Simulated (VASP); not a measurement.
**A slab model of a single sheet of HfTeSe**

Aim: model a single sheet of HfTeSe by a slab and find how far its highest filled level lies below the vacuum.

Calculated with VASP 6.6.1; PBEsol; plane waves and PAW (Te, Hf, Se).

### 1. The starting structure

The cell holds 3 atoms: 1 Te, 1 Hf and 1 Se. Its edges and angles: a = 3.884 Å, b = 3.884 Å, c = 18.271 Å, α = 90.0°, β = 90.0°, γ = 120.0°. It derives from HfTeSe. 1 sheet cut from a layered arrangement of the crystal. Vacuum lies along c.

As a file:

```xyz
3
Lattice="3.8840 0.0000 0.0000 -1.9420 3.3637 0.0000 0.0000 0.0000 18.2710" Properties=species:S:1:pos:R:3
Te    1.9420    1.1212   10.7710
Hf    0.0000    0.0000    8.9504
Se    0.0000    2.2424    7.5000
```

### 2. Relaxing the slab

All atoms relax at the fixed cell.

Input file INCAR:

```
SYSTEM = HfTeSe
PREC = Normal
ENCUT = 300
EDIFF = 1E-05
NELM = 120
ISMEAR = 0
SIGMA = 0.05
LREAL = .FALSE.
ALGO = Fast
GGA = PS
NBANDS = 14
LORBIT = 11
LWAVE = .FALSE.
LCHARG = .FALSE.
KPAR = 2
IBRION = 2
NSW = 40
ISIF = 2
EDIFFG = -0.03
POTIM = 0.4
MAXMIX = 40
IDIPOL = 3
LDIPOL = .TRUE.
DIPOL = 0.5 0.5 0.497
```

Input file POSCAR:

```
HfTeSe
1.0
    3.8840129110      0.0000000000      0.0000000000
   -1.9420064550      3.3636538490      0.0000000000
    0.0000000000      0.0000000000     18.2710317100
Te Hf Se
1 1 1
Direct
    0.6666666670      0.3333333330      0.5895141490
    0.0000000000      0.0000000000      0.4898660350
    0.3333333330      0.6666666670      0.4104858510
```

Input file KPOINTS:

```
Automatic mesh
0
Gamma
9 9 1
0 0 0
```

Potentials, in the order of the species: Te, Hf and Se (PBE family, release 64).

Launch:

```console
$ mpirun -np 2 vasp_std
```

The program printed:

```text
[banner, memory and clock lines left out]
running    2 mpi-ranks, on    1 nodes
 distrk:  each k-point on    1 cores,    2 groups
 distr:  one band on    1 cores,    1 groups

 POSCAR found type information on POSCAR TeHfSe
 POSCAR found :  3 types and       3 ions
|                                                                             |
|               ----> ADVICE to this user running VASP <----                  |
|                                                                             |
|     You enforced a specific xc type in the INCAR file but a different       |
|     [... a line on the potential file left out ...]
|     I HOPE YOU KNOW WHAT YOU ARE DOING!                                     |
|                                                                             |

 LDA part: xc-table for (Slater+PW92), standard interpolation
 POSCAR, INCAR and KPOINTS ok, starting setup
 FFT: planning ... GRIDC
 FFT: planning ... GRID_SOFT
 FFT: planning ... GRID
 WAVECAR not read
 entering main loop
       N       E                     dE             d eps       ncg     rms          rms(c)
DAV:   1     0.686570136744E+02    0.68657E+02   -0.36856E+03   336   0.521E+02
DAV:   2    -0.143060657933E+02   -0.82963E+02   -0.77879E+02   578   0.123E+02
DAV:   3    -0.220750735686E+02   -0.77690E+01   -0.76808E+01   468   0.425E+01
DAV:   4    -0.222748241754E+02   -0.19975E+00   -0.19865E+00   464   0.820E+00
DAV:   5    -0.222817506695E+02   -0.69265E-02   -0.69237E-02   498   0.147E+00    0.118E+01
RMM:   6    -0.211470782862E+02    0.11347E+01   -0.16763E+00   336   0.555E+00    0.634E+00
RMM:   7    -0.210406502849E+02    0.10643E+00   -0.10663E+00   336   0.446E+00    0.129E+00
RMM:   8    -0.210008051152E+02    0.39845E-01   -0.10649E-01   336   0.167E+00    0.575E-01
RMM:   9    -0.209995493584E+02    0.12558E-02   -0.19405E-02   348   0.736E-01    0.235E-01
RMM:  10    -0.209995752511E+02   -0.25893E-04   -0.38186E-03   363   0.308E-01    0.880E-02
RMM:  11    -0.209993717284E+02    0.20352E-03   -0.10770E-03   346   0.159E-01    0.476E-02
RMM:  12    -0.209993710500E+02    0.67840E-06   -0.60222E-04   345   0.105E-01    0.224E-02
RMM:  13    -0.209995077697E+02   -0.13672E-03   -0.16911E-04   329   0.553E-02    0.206E-02
RMM:  14    -0.209995972170E+02   -0.89447E-04   -0.14387E-04   337   0.540E-02    0.234E-02
RMM:  15    -0.209996200908E+02   -0.22874E-04   -0.30303E-05   279   0.265E-02    0.547E-03
RMM:  16    -0.209996652137E+02   -0.45123E-04   -0.15810E-05   248   0.173E-02    0.326E-03
RMM:  17    -0.209996937838E+02   -0.28570E-04   -0.81503E-06   240   0.115E-02    0.249E-03
RMM:  18    -0.209997209150E+02   -0.27131E-04   -0.31696E-06   223   0.749E-03    0.244E-03
RMM:  19    -0.209997459970E+02   -0.25082E-04   -0.15511E-06   203   0.563E-03    0.927E-04
RMM:  20    -0.209997568308E+02   -0.10834E-04   -0.45328E-07   156   0.425E-03    0.616E-04
RMM:  21    -0.209997630811E+02   -0.62503E-05   -0.73485E-07   157   0.447E-03
   1 F= -.20999763E+02 E0= -.20998662E+02  d E =-.209998E+02
 curvature:   0.00 expect dE= 0.000E+00 dE for cont linesearch  0.000E+00
 trial: gam= 0.00000 g(F)=  0.206E-02 g(S)=  0.000E+00 ort = 0.000E+00 (trialstep = 0.100E+01)
 search vector abs. value=  0.206E-02
 bond charge predicted
       N       E                     dE             d eps       ncg     rms          rms(c)
DAV:   1    -0.210011499411E+02   -0.13931E-02   -0.68164E-02   450   0.143E+00    0.128E-01
RMM:   2    -0.210013253931E+02   -0.17545E-03   -0.29711E-03   336   0.288E-01    0.133E-01
RMM:   3    -0.210012365174E+02    0.88876E-04   -0.38461E-04   336   0.110E-01    0.206E-02
RMM:   4    -0.210012469962E+02   -0.10479E-04   -0.13701E-04   329   0.593E-02    0.212E-02
RMM:   5    -0.210012478189E+02   -0.82277E-06   -0.24135E-05   266   0.286E-02
   2 F= -.21001248E+02 E0= -.21000149E+02  d E =-.148474E-02
[...]
3 F= -.21001666E+02 E0= -.21000567E+02  d E =-.190274E-02
 curvature:  -0.90 expect dE=-0.261E-03 dE for cont linesearch -0.117E-06
 trial: gam= 0.13215 g(F)=  0.289E-03 g(S)=  0.000E+00 ort = 0.163E-04 (trialstep = 0.116E+01)
 search vector abs. value=  0.329E-03
 bond charge predicted
       N       E                     dE             d eps       ncg     rms          rms(c)
DAV:   1    -0.210018762620E+02   -0.21101E-03   -0.10389E-02   408   0.545E-01    0.546E-02
RMM:   2    -0.210019150563E+02   -0.38794E-04   -0.37306E-04   335   0.113E-01    0.485E-02
RMM:   3    -0.210019044437E+02    0.10613E-04   -0.52605E-05   315   0.443E-02    0.213E-02
RMM:   4    -0.210019142724E+02   -0.98287E-05   -0.16682E-05   249   0.243E-02
   4 F= -.21001914E+02 E0= -.21000805E+02  d E =-.248450E-03
 trial-energy change:   -0.000248  1 .order   -0.000237   -0.000338   -0.000136
 step:   1.9421(harm=  1.9421)  dis= 0.00324  next Energy=   -21.001948 (dE=-0.282E-03)
 reached required accuracy - stopping structural energy minimisation
```

Run time: 19 s. Hardware: 2 MPI ranks of AMD EPYC 7R43, shared host; peak memory 0.27 GiB; 36 s of CPU time.

The logs omit lines about the potential files and the build; timing stands in the text.

From OUTCAR (step 2):

```text
ion  position               nearest neighbor table
   1  0.667  0.333  0.590-   2 2.89   2 2.89   2 2.89
   2  0.000  0.000  0.490-   3 2.67   3 2.67   3 2.67   1 2.89   1 2.89   1 2.89
   3  0.333  0.667  0.410-   2 2.67   2 2.67   2 2.67

  LATTYP: Found a hexagonal cell.
 ALAT       =     3.8840129110
 C/A-ratio  =     4.7041634847

 Subroutine GETGRP returns: Found  6 space group operations
 (whereof  6 operations were pure point group operations)

The static configuration has the point symmetry C_3v.

 Found     12 irreducible k-points:

   k-points           NKPTS =     12   k-points in BZ     NKDIM =     12   number of bands    NBANDS=     14

   dimension x,y,z NGX =    16 NGY =   16 NGZ =   80
   dimension x,y,z NGXF=    32 NGYF=   32 NGZF=  160

   ENCUT  =  300.0 eV  22.05 Ry    4.70 a.u.   5.49  5.49 25.80*2*pi/ulx,y,z

   NELECT =      16.0000    total number of electrons

 k-points in reciprocal lattice and weights: Automatic mesh
   0.00000000  0.00000000  0.00000000       0.012
   0.11111111  0.00000000  0.00000000       0.074
   0.22222222  0.00000000  0.00000000       0.074
   0.33333333 -0.00000000  0.00000000       0.074
   0.44444444  0.00000000  0.00000000       0.074
   0.11111111  0.11111111  0.00000000       0.074
   0.22222222  0.11111111  0.00000000       0.148
   0.33333333  0.11111111  0.00000000       0.148
   0.44444444  0.11111111  0.00000000       0.074
   0.22222222  0.22222222  0.00000000       0.074
   0.33333333  0.22222222  0.00000000       0.148
   0.33333333  0.33333333  0.00000000       0.025

 dipolmoment           0.000000      0.000000      0.003328 electrons x Angstroem

 average (electrostatic) potential at core
       1 -95.2340       2 -43.6648       3 -59.6975

 E-fermi :  -1.4800

 k-point     1 :       0.0000    0.0000    0.0000
  band No.  band energies     occupation
    ...
      2     -12.9546      2.00000
      3      -6.3084      2.00000
      4      -4.5927      2.00000
      5      -4.5927      2.00000
      6      -3.1888      2.00000
      7      -1.4530      0.44502
      8      -1.4530      0.44489
      9      -0.7594      0.00000
     10      -0.7593      0.00000
     11      -0.2422      0.00000
    ...

 k-point     2 :       0.1111    0.0000    0.0000
  band No.  band energies     occupation
    ...
      4      -4.9344      2.00000
      5      -4.5534      2.00000
      6      -2.9557      2.00000
      7      -2.5387      2.00000
      8      -1.9514      2.00000
      9      -0.7339      0.00000
     10      -0.2289      0.00000
     11       0.1641      0.00000
     12       1.8946      0.00000
     13       2.5790      0.00000
    ...

 k-point     3 :       0.2222    0.0000    0.0000
  band No.  band energies     occupation
    ...
      4      -5.3861      2.00000
      5      -4.4862      2.00000
      6      -4.0602      2.00000
      7      -2.7516      2.00000
      8      -2.4828      2.00000
      9      -1.0491      0.00000
     10       0.3356      0.00000
     11       0.5132      0.00000
     12       1.7609      0.00000
     13       2.6407      0.00000
    ...

  Total       -1.4397730     -1.4397730     -0.0881398     -0.0000000      0.0000000      0.0000000
  in kB       -9.6638365     -9.6638365     -0.5915989     -0.0000000      0.0000000      0.0000000
  external PRESSURE =      -6.6397573 kB  Pullay stress =       0.0000000 kB

  energy-cutoff  :      300.00
  volume of cell :      238.70
      direct lattice vectors                 reciprocal lattice vectors
     3.884012911  0.000000000  0.000000000     0.257465673  0.148647876  0.000000000
    -1.942006455  3.363653849  0.000000000     0.000000000  0.297295752  0.000000000
     0.000000000  0.000000000 18.271031710     0.000000000  0.000000000  0.054731447

 POSITION                                       TOTAL-FORCE (eV/Angst)
 -----------------------------------------------------------------------------------
      1.94201      1.12122     10.76414        -0.000000     -0.000000     -0.027526
     -1.94201      3.36365      8.94258        -0.000000      0.000000      0.020170
     -0.00000      2.24244      7.51468         0.000000      0.000000      0.007356
 -----------------------------------------------------------------------------------
    total drift:                                0.000007      0.000004     -0.002624

  FREE ENERGIE OF THE ION-ELECTRON SYSTEM (eV)
  ---------------------------------------------------
  free  energy   TOTEN  =       -21.0019142724 eV

  energy  without entropy=      -20.9996964531  energy(sigma->0) =      -21.00080536

 reached required accuracy - stopping structural energy minimisation

 vacuum level on the upper side and lower side of the slab         3.172         3.025

 total charge
# of ion       s       p       d       tot
------------------------------------------
    1        1.377   2.039   0.031   3.447
    2        0.466   0.540   1.913   2.919
    3        1.457   2.413   0.028   3.898
--------------------------------------------------
tot          3.300   4.992   1.972  10.264

[... 3 further parts left out ...]
```

CONTCAR:

```
HfTeSe
   1.00000000000000
     3.8840129110000001    0.0000000000000000    0.0000000000000000
    -1.9420064550000000    3.3636538489999999    0.0000000000000000
     0.0000000000000000    0.0000000000000000   18.2710317099999990
  Te              Hf              Se
     1     1     1
Direct
     0.6666666670000012    0.3333333329999988    0.5891367094709972
     0.0000000000000000    1.0000000000000000    0.4894401753725875
     0.3333333329999988    0.6666666670000012    0.4112891501564139
```

The PAW data sets were made with PBE, which is usual practice but a small mismatch for other functionals. The data set Hf keeps the semicore shell frozen, which is cheaper and a little less accurate. The run keeps the 6 symmetry operations of its start, so it cannot find a distortion of lower symmetry.

The steps of the relaxation:

| step | energy less that of the first step (eV) | largest force (eV/Å) |
| --- | --- | --- |
| 1 | 0.0000 | 0.1827 |
| 2 | -0.0015 | 0.0912 |
| 3 | -0.0019 | 0.0684 |
| 4 | -0.0022 | 0.0275 |

The atoms that moved most (Å):

| atom | dx | dy | dz | length |
| --- | --- | --- | --- | --- |
| Se3 | 0.000 | 0.000 | 0.015 | 0.015 |
| Hf2 | 0.000 | 0.000 | -0.008 | 0.008 |
| Te1 | 0.000 | 0.000 | -0.007 | 0.007 |

Final coordinates:

```xyz
3
Lattice="3.8840 0.0000 0.0000 -1.9420 3.3637 0.0000 0.0000 0.0000 18.2710" Properties=species:S:1:pos:R:3
Te    1.9420    1.1212   10.7641
Hf    0.0000    0.0000    8.9426
Se    0.0000    2.2424    7.5147
```

Numbers from this step:

* electronic cycles: 35
* electrons: 16
* free energy (TOTEN): -21.00 eV
* energy at zero smearing: -21.00 eV
* Fermi energy: -1.48 eV
* metallic: yes
* dipole moment: 0, 0, 0.003328 e·Å

The run ended after 4 ionic steps, 0.002 eV below its first step, once the forces on the free atoms met EDIFFG = -0.03.

[end of part 1 of 3]

[Lines on the potential files, build, host, timing and source positions are cut from VASP's logs without a mark.]

[Logs are printed without paths, hosts, clocks, repeated set-up lines and the standing remarks that a program may print on its own settings, such as how far it seeks lower states.]

[Hosts, paths, dates, database ids (printed as entryN), source tags and the programs' standing remarks are cut or masked in the printed files.]

[Runs that stopped without an error message from VASP are left out.]

[In band tables of VASP the shares of atoms and orbitals are scaled to a sum of 1 inside the atoms' spheres.]
